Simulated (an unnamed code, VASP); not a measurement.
**LiF (V_K centre (F2-)) in two plane-wave programs**

One calculation is typed for both programs; each brings its own data sets. How far apart do they land? The cell is taken from a series of runs on this material, whose earlier steps may have relaxed, scaled, displaced or heated it; both programs get it as it stands.

Program: the unnamed code. Level of theory: plane waves, with VASP 6.6.1 beside it; PBE0 form with 30 % exact exchange. Results are calculated unless marked as measured.

## 1. The structure

The cell holds 128 atoms: 64 Li and 64 F. Its edges and angles: a = 11.332 Å, b = 11.332 Å, c = 11.332 Å, α = 60.0°, β = 60.0°, γ = 60.0°. It derives from LiF (LiF (Fm-3m)). Nearest the centre at fractional (0.250, 0.625, 0.375): Li27 at 1.42 Å, F74 at 1.42 Å, F90 at 1.42 Å, Li30 at 1.42 Å, F78 at 2.45 Å, F86 at 2.45 Å, F89 at 2.45 Å, Li26 at 2.45 Å.

## 2. VASP: single point, PBE0 form with 30 % exact exchange

With cell and atoms fixed, the geometry can't cause a difference; cores, projectors, grids and the points listed under the comparison can.

Lines of VASP's logs that name or quote its potential files are left out.

The run reads the wave functions of an earlier VASP run, which isn't shown here.

INCAR

```
SYSTEM = LiF
PREC = Accurate
ENCUT = 650
EDIFF = 1E-06
NELM = 100
ISMEAR = 0
SIGMA = 0.01
LREAL = Auto
ALGO = Normal
LHFCALC = .TRUE.
AEXX = 0.3
GGA = PE
LASPH = .TRUE.
NBANDS = 409
PRECFOCK = Fast
LORBIT = 11
LWAVE = .FALSE.
LCHARG = .FALSE.
ISIF = 2
```

POSCAR

```
LiF
1.0
    0.0000000000      8.0131754045      8.0131754045
    8.0131754045      0.0000000000      8.0131754045
    8.0131754045      8.0131754045      0.0000000000
Li F
64 64
Direct
    0.0000000000      0.0000000000      0.0000000000
    0.0000000000      0.0000000000      0.2500000000
    0.0000000000      0.0000000000      0.5000000000
[... 7 atom lines left out ...]
    0.0000000000      0.5000000000      0.5000000000
    0.0000000000      0.5000000000      0.7500000000
[... 1 atom line left out ...]
    0.0000000000      0.7500000000      0.2500000000
    0.0000000000      0.7500000000      0.5000000000
    0.0000000000      0.7500000000      0.7500000000
[... 1 atom line left out ...]
    0.2500000000      0.0000000000      0.2500000000
[... 4 atom lines left out ...]
    0.2500000000      0.2500000000      0.5000000000
    0.2500000000      0.2500000000      0.7500000000
[... 1 atom line left out ...]
    0.2500000000      0.5000000000      0.2500000000
    0.2500000000      0.5000000000      0.5000000000
    0.2500000000      0.5000000000      0.7500000000
    0.2500000000      0.7500000000      0.0000000000
    0.2500000000      0.7500000000      0.2500000000
    0.2500000000      0.7500000000      0.5000000000
[... 7 atom lines left out ...]
    0.5000000000      0.2500000000      0.5000000000
[... 2 atom lines left out ...]
    0.5000000000      0.5000000000      0.2500000000
    0.5000000000      0.5000000000      0.5000000000
[... 1 atom line left out ...]
    0.5000000000      0.7500000000      0.0000000000
    0.5000000000      0.7500000000      0.2500000000
[... 23 atom lines left out ...]
    0.1250000000      0.3750000000      0.3750000000
    0.1250000000      0.3750000000      0.6250000000
[... 1 atom line left out ...]
    0.1250000000      0.6250000000      0.1250000000
    0.1250000000      0.6250000000      0.3750000000
    0.1250000000      0.6250000000      0.6250000000
[... 1 atom line left out ...]
    0.1250000000      0.8750000000      0.1250000000
    0.1250000000      0.8750000000      0.3750000000
    0.1250000000      0.8750000000      0.6250000000
[... 5 atom lines left out ...]
    0.3750000000      0.3750000000      0.1250000000
    0.3750000000      0.3750000000      0.3750000000
    0.3750000000      0.3750000000      0.6250000000
[... 1 atom line left out ...]
    0.3750000000      0.6250000000      0.1250000000
    0.3750000000      0.6250000000      0.3750000000
    0.3750000000      0.6250000000      0.6250000000
[... 1 atom line left out ...]
    0.3750000000      0.8750000000      0.1250000000
    0.3750000000      0.8750000000      0.3750000000
[... 6 atom lines left out ...]
    0.6250000000      0.3750000000      0.1250000000
    0.6250000000      0.3750000000      0.3750000000
[... 2 atom lines left out ...]
    0.6250000000      0.6250000000      0.1250000000
    0.6250000000      0.6250000000      0.3750000000
[... 15 atom lines left out ...]
    0.8750000000      0.6250000000      0.3750000000
    0.8750000000      0.6250000000      0.6250000000
[... 2 atom lines left out ...]
    0.8750000000      0.8750000000      0.3750000000
    0.8750000000      0.8750000000      0.6250000000
    0.8750000000      0.8750000000      0.8750000000
```

KPOINTS

```
Automatic mesh
0
Gamma
1 1 1
0 0 0
```

PAW data sets: Li_sv and F (PBE family, release 64).

Launch:

```
$ export OMP_NUM_THREADS=3
$ mpirun -np 1 vasp_gam
```

Numbers of over 12 decimals in the logs are rounded to 6 here.

Log:

```text
[banner, memory and clock lines left out]
running    1 mpi-ranks, on    1 nodes
[...]
Offloading initialized ...    1 GPUs detected
[...]
LDA part: xc-table for (Slater+PW92), standard interpolation
 found WAVECAR, reading the header
 POSCAR, INCAR and KPOINTS ok, starting setup
[...]
reading WAVECAR
 the WAVECAR file was read successfully
 initial charge from wavefunction
 entering main loop
       N       E                     dE             d eps       ncg     rms          rms(c)
DAV:   1    -0.793802747270E+03   -0.79380E+03   -0.14225E+01   874   0.985E+00    0.255E+00
DAV:   2    -0.794021280948E+03   -0.21853E+00   -0.14008E+00  1124   0.206E+00    0.174E+00
DAV:   3    -0.793962986754E+03    0.58294E-01   -0.13743E-01  1028   0.718E-01    0.108E+00
DAV:   4    -0.793955705050E+03    0.72817E-02   -0.20844E-02  1004   0.237E-01    0.746E-01
[...]
DAV:  12    -0.793949595391E+03   -0.18806E-05   -0.15738E-06   580   0.337E-03    0.101E-02
DAV:  13    -0.793949596888E+03   -0.14973E-05   -0.79287E-07   532   0.218E-03    0.602E-03
DAV:  14    -0.793949597848E+03   -0.96020E-06   -0.44173E-07   516   0.136E-03
   1 F= -.79394960E+03 E0= -.79394960E+03  d E =-.334822-169
```

Hardware: 1 × NVIDIA H100 80GB HBM3 (shared with other runs) with 1 MPI rank × 3 threads of AMD EPYC 7R13 (Zen 3), shared host.

Parts of OUTCAR (step 2):

```text
  FREE ENERGIE OF THE ION-ELECTRON SYSTEM (eV)
  ---------------------------------------------------
  free  energy   TOTEN  =      -793.9495978481 eV

  energy  without entropy=     -793.9495978481  energy(sigma->0) =     -793.94959785
```

The run ends at a pressure of -1.55 GPa.

## 3. The unnamed code: single point, PBE0 form with 30 % exact exchange

The unnamed code runs on its PAW soft_1 files.

The same cell, functional and mesh now go to the unnamed code.

input.yaml

```yaml
crystal:
  checkpoint: "../q0_ideal.hrelax.run"
  host: checkpoint
basis:
  ecutwfc: 420
  xc_grid: 2
hamiltonian:
  xc: { preset: pbe0, exx: 0.3 }
  pseudopotentials: { kind: paw, paw: { folder: soft_1 } }
kpoints:
  mp_grid: { grid: [1, 1, 1] }
scf:
  occupations: { method: fixed }
  max_iter: 60
output:
  forces: true
  charged_corrections:
    epsilon: 2.09
    static_epsilon: 9.46
    defect_position: [0.25, 0.625, 0.375]
  eigenvalues: true
  eigenstates: { localisation: true }
  populations: true
checkpoint:
  read: "../q0_ideal.hrelax.run"
  write: "../q0_ideal.hyb2.run"
  compress: false
  write_wavefunctions: true
  write_every: 100000
```

Launch:

```
$ dft run input.yaml --threads 10 --pin off --max-ram 65945MiB --backend cuda --events-out ev --progress --plain --runs-dir out
```

Log:

```text
Warning: checkpoint.read: hamiltonian.xc differs: saved {"exchange":"pbe","correlation":"pbe","exx":{"coeff":0.4,"omega":0.207870}}, current {"exchange":"pbe","correlation":"pbe","exx":{"coeff":0.3,"omega":null}}; the SCF iterates under this deck's functional from the saved state
Warning: checkpoint.read: where the exact-exchange loop starts from the saved orbitals it accepts no state on its first cycle, because this run solves another Hamiltonian than the state is shown to have been converged in: a small first step does not show that the loop stands at its own fixed point
crystal.checkpoint: the structure is that of <dir>, a `relax` run, at its step 1: its result, under {"exchange":"pbe","correlation":"pbe","exx":{"coeff":0.4,"omega":0.207870}} at a charge of 0 e; 128 atoms read, 0 with a starting moment; this deck's functional is {"exchange":"pbe","correlation":"pbe","exx":{"coeff":0.3,"omega":null}}; crystal.structure_sha256 for this input is
Engine: dft, x86_64-unknown-linux-gnu
Pseudopotentials: kind: paw
Pseudopotential: Li, paw, valence charge 3, recommended cutoff 420 eV (normal), soft_1/Li.paw
Pseudopotential: F, paw, valence charge 7, recommended cutoff 420 eV (normal), soft_1/F.paw
Functional definition: unnamed
  parameter a_1 = 0.3
  exchange = (1 - a_1)*pbe_x + a_1*exact_x
  correlation = pbe_c
davidson cushion auto → on  (no smearing: the cushion is to keep the highest requested band from converging to the state above it; pin scf.eigensolver.cushion to override)
device memory: the entry about to start is reckoned to put 4.8 GiB on a device that reports 78.6 GiB free
GPU FFT provider: cuFFT
GPU libraries: cuBLAS 13.8.2, cuFFT 12.4.0, cuSOLVER 12.3.4
Crystal: 128 atoms, lattice volume = 1029.068 Å³
Basis set: ecut = 420 eV, 20107 PW (Γ), exchange–correlation on 160×160×160 points (8 copies of the dense FFT grid, shifted against one another)
Bands: 448, of which v1, the nominal top of the filled ones, is band 320 counted from 1 (319 counted from 0)
Symmetry: 3072 space group operations
Space group: Fm-3m (ITA 225), of the structure as read, at distance tolerance 1.0e-4 Å
k-points: 1
Non-local potential: Li, projectors of the file, l = 0: 3, l = 1: 2, l = 2: 1
Non-local potential: F, projectors of the file, l = 0: 2, l = 1: 2, l = 2: 1
PAW form: soft (Blöchl's): semilocal exchange-correlation on the pseudo side does not see the compensation charge
PAW frozen core: F, regenerated for the run's functional, and the local potential with it (the file was generated under x = pbe(κ = 0.804, μ = 0.219515), c = pbe(β = 0.066725))
PAW one-centre angular grid: Li, 110 points (default); XC on 96 Gauss nodes
PAW one-centre angular grid: F, 110 points (default); XC on 64 Gauss nodes
Initial density: read from a saved state, or passed on in memory by an earlier SCF of this step, an earlier step, the calling program or the single point that the run made first
Initial wavefunctions: those read from a saved state, or passed on in memory by an earlier step or the calling program
GPU buffer pool allocated for 512000 grid points (all kernels)
GPU transforms: local potential and band sums: pruned to the plane-wave sphere, on 75×75×75
Functional: x = 0.7 pbe(κ = 0.804, μ = 0.219515) + 0.3 exact, c = pbe(β = 0.066725)
Exchange kernel: α = 0.3000, full range, Wigner–Seitz truncation, v(0) = 3533.5244 eV·Å³, q-mesh 1×1×1, nearest image of the exchange supercell L = 11.33 Å, pair-density grid 48×48×48, without the augmentation charges, whose exchange is taken in its separable form (sized by the pseudopotential files, 64×64×64 at the most), smooth part of the exact exchange by density-matrix convolution of real orbitals (pair densities' operator) in up to 892.5 MiB of GPU memory as planned if the GPU has room (build and FFT work areas not counted)
Frozen-core exchange: fock
iter 1 solved again at ethr=8.91e-6 eV; its pass at ethr=1.00e-1 eV (dr2=5.70e-2 eV) is discarded
SCF iter   1: F=—  HF=-65042.340168 eV  |F-HF|=—  |Δ(HF+E_count)|=         —  Δρ=3.03e-3  dr2=8.88e-2  ethr=8.91e-6  ⟨swp⟩=4.0  Hψ=2329  notcnv=0
preconditioner: auto → none  [insulator: Δε(μ)=12.922 eV  Ē_g=24.675 eV  n_scr=282 (ndim 8)  ℏωp=26.2 eV  f_vac=0.000]
SCF iter   2: F=—  HF=-65042.315348 eV  |F-HF|=—  |Δ(HF+E_count)|=   2.48e-2  Δρ=1.87e-3  dr2=1.36e-2  ethr=8.91e-6  ⟨swp⟩=3.0  Hψ=1055  notcnv=0
SCF iter   3: F=—  HF=-65042.348181 eV  |F-HF|=—  |Δ(HF+E_count)|=   3.28e-2  Δρ=8.29e-4  dr2=5.70e-3  ethr=1.38e-6  ⟨swp⟩=3.0  Hψ=1032  notcnv=0
iter 4 solved again at ethr=4.33e-8 eV; its pass at ethr=8.37e-7 eV (dr2=2.77e-4 eV) is discarded
SCF iter   4: F=—  HF=-65042.346541 eV  |F-HF|=—  |Δ(HF+E_count)|=   1.64e-3  Δρ=1.80e-4  dr2=4.39e-4  ethr=4.33e-8  ⟨swp⟩=3.0  Hψ=1977  notcnv=0
[...]
atom 106  F     -0.00000000     0.00000000    -0.00000000
  atom 107  Li     0.00000000     0.00000000    -0.00000000
  atom 108  F     -0.00000000     0.00000000     0.00000000
  atom 109  Li     0.00000000    -0.00000000    -0.00000000
  atom 110  F     -0.00000000     0.00000000     0.00000000
  atom 111  Li     0.00000000    -0.00000000     0.00000000
  atom 112  F     -0.00000000    -0.00000000     0.00000000
  atom 113  Li     0.00000000     0.00000000    -0.00000000
  atom 114  F     -0.00000000     0.00000000     0.00000000
  atom 115  Li     0.00000000     0.00000000    -0.00000000
  atom 116  F     -0.00000000    -0.00000000    -0.00000000
  atom 117  Li     0.00000000    -0.00000000    -0.00000000
  atom 118  F     -0.00000000    -0.00000000    -0.00000000
  atom 119  Li     0.00000000     0.00000000    -0.00000000
  atom 120  F     -0.00000000    -0.00000000    -0.00000000
  atom 121  Li     0.00000000     0.00000000     0.00000000
  atom 122  F     -0.00000000     0.00000000     0.00000000
  atom 123  Li     0.00000000     0.00000000    -0.00000000
  atom 124  F     -0.00000000     0.00000000     0.00000000
  atom 125  Li     0.00000000     0.00000000    -0.00000000
  atom 126  F     -0.00000000    -0.00000000     0.00000000
  atom 127  Li     0.00000000    -0.00000000     0.00000000
  atom 128  F     -0.00000000     0.00000000     0.00000000
  max |Σ_I F_I| component: 6.77e-24 eV/Å
--- Band table (eV) ---
  k-point 0: bands = [... 316 lower, -1.6156, -1.4849, -1.4849, -1.4849, 11.4551, 12.7665, 12.7665, 12.7665, ... 124 higher]
--- Löwdin populations: 128 sites ---
  site symbol       q [e]
     0     Li      2.2003
     1      F      7.7503
     2     Li      2.2003
     3      F      7.7503
     4     Li      2.2003
     5      F      7.7503
     6     Li      2.2003
     7      F      7.7503
     8     Li      2.2003
     9      F      7.7503
    10     Li      2.2003
    11      F      7.7503
    12     Li      2.2003
    13      F      7.7503
    14     Li      2.2003
    15      F      7.7503
    16     Li      2.2003
    17      F      7.7503
    18     Li      2.2003
    19      F      7.7503
    20     Li      2.2003
    21      F      7.7503
    22     Li      2.2003
    23      F      7.7503
[...]
120     Li      2.2003
   121      F      7.7503
   122     Li      2.2003
   123      F      7.7503
   124     Li      2.2003
   125      F      7.7503
   126     Li      2.2003
   127      F      7.7503
  spilling = 0.004944 (of n_electrons = 640.000000)
```

Elapsed: 6.8 s, on 1 × NVIDIA H100 80GB HBM3 with 10 threads of AMD EPYC 7R13 (Zen 3), shared host; peak memory 1.8 GiB.

## 4. Side by side

Known differences besides the potentials themselves: exact exchange at q = 0 is treated differently, which shows on coarse meshes; VASP keeps PBE cores, the unnamed code makes them for the functional; fixed occupations in the unnamed code, narrow Gaussian smearing in VASP; the cutoff is 420 eV in the unnamed code and 650 eV in VASP (PREC = Accurate, projectors in real space); VASP takes a coarser grid for exact exchange (PRECFOCK = Fast). Total energies have different zeros and are not compared.

Compared:

| quantity | unnamed code | VASP | difference |
| --- | --- | --- | --- |
| gap on the k mesh (eV) | 12.940 | 12.944 | -0.005 |

A gap on the mesh is an upper bound, since the band edges may lie between its points.

## 5. What came out

```
difference in gap on the k mesh (single point, PBE0 form with 30 % exact exchange) : -0.0045 eV
```

In words: The difference in gap on the k mesh is -0.0045 eV (single point, PBE0 form with 30 % exact exchange), within the 0.08 eV picked in this series as the mark of a large difference. How closely two codes agree says nothing of how well the functional describes the real material.

[Lines on the potential files, build, host, timing and source positions are cut from VASP's logs without a mark.]

[Logs are printed without paths, hosts, clocks, repeated set-up lines and the standing remarks that a program may print on its own settings, such as how far it seeks lower states.]

[Hosts, paths, dates, database ids (printed as entryN), source tags and the programs' standing remarks are cut or masked in the printed files.]

[VASP runs that did not converge can be left out without a line of their own.]
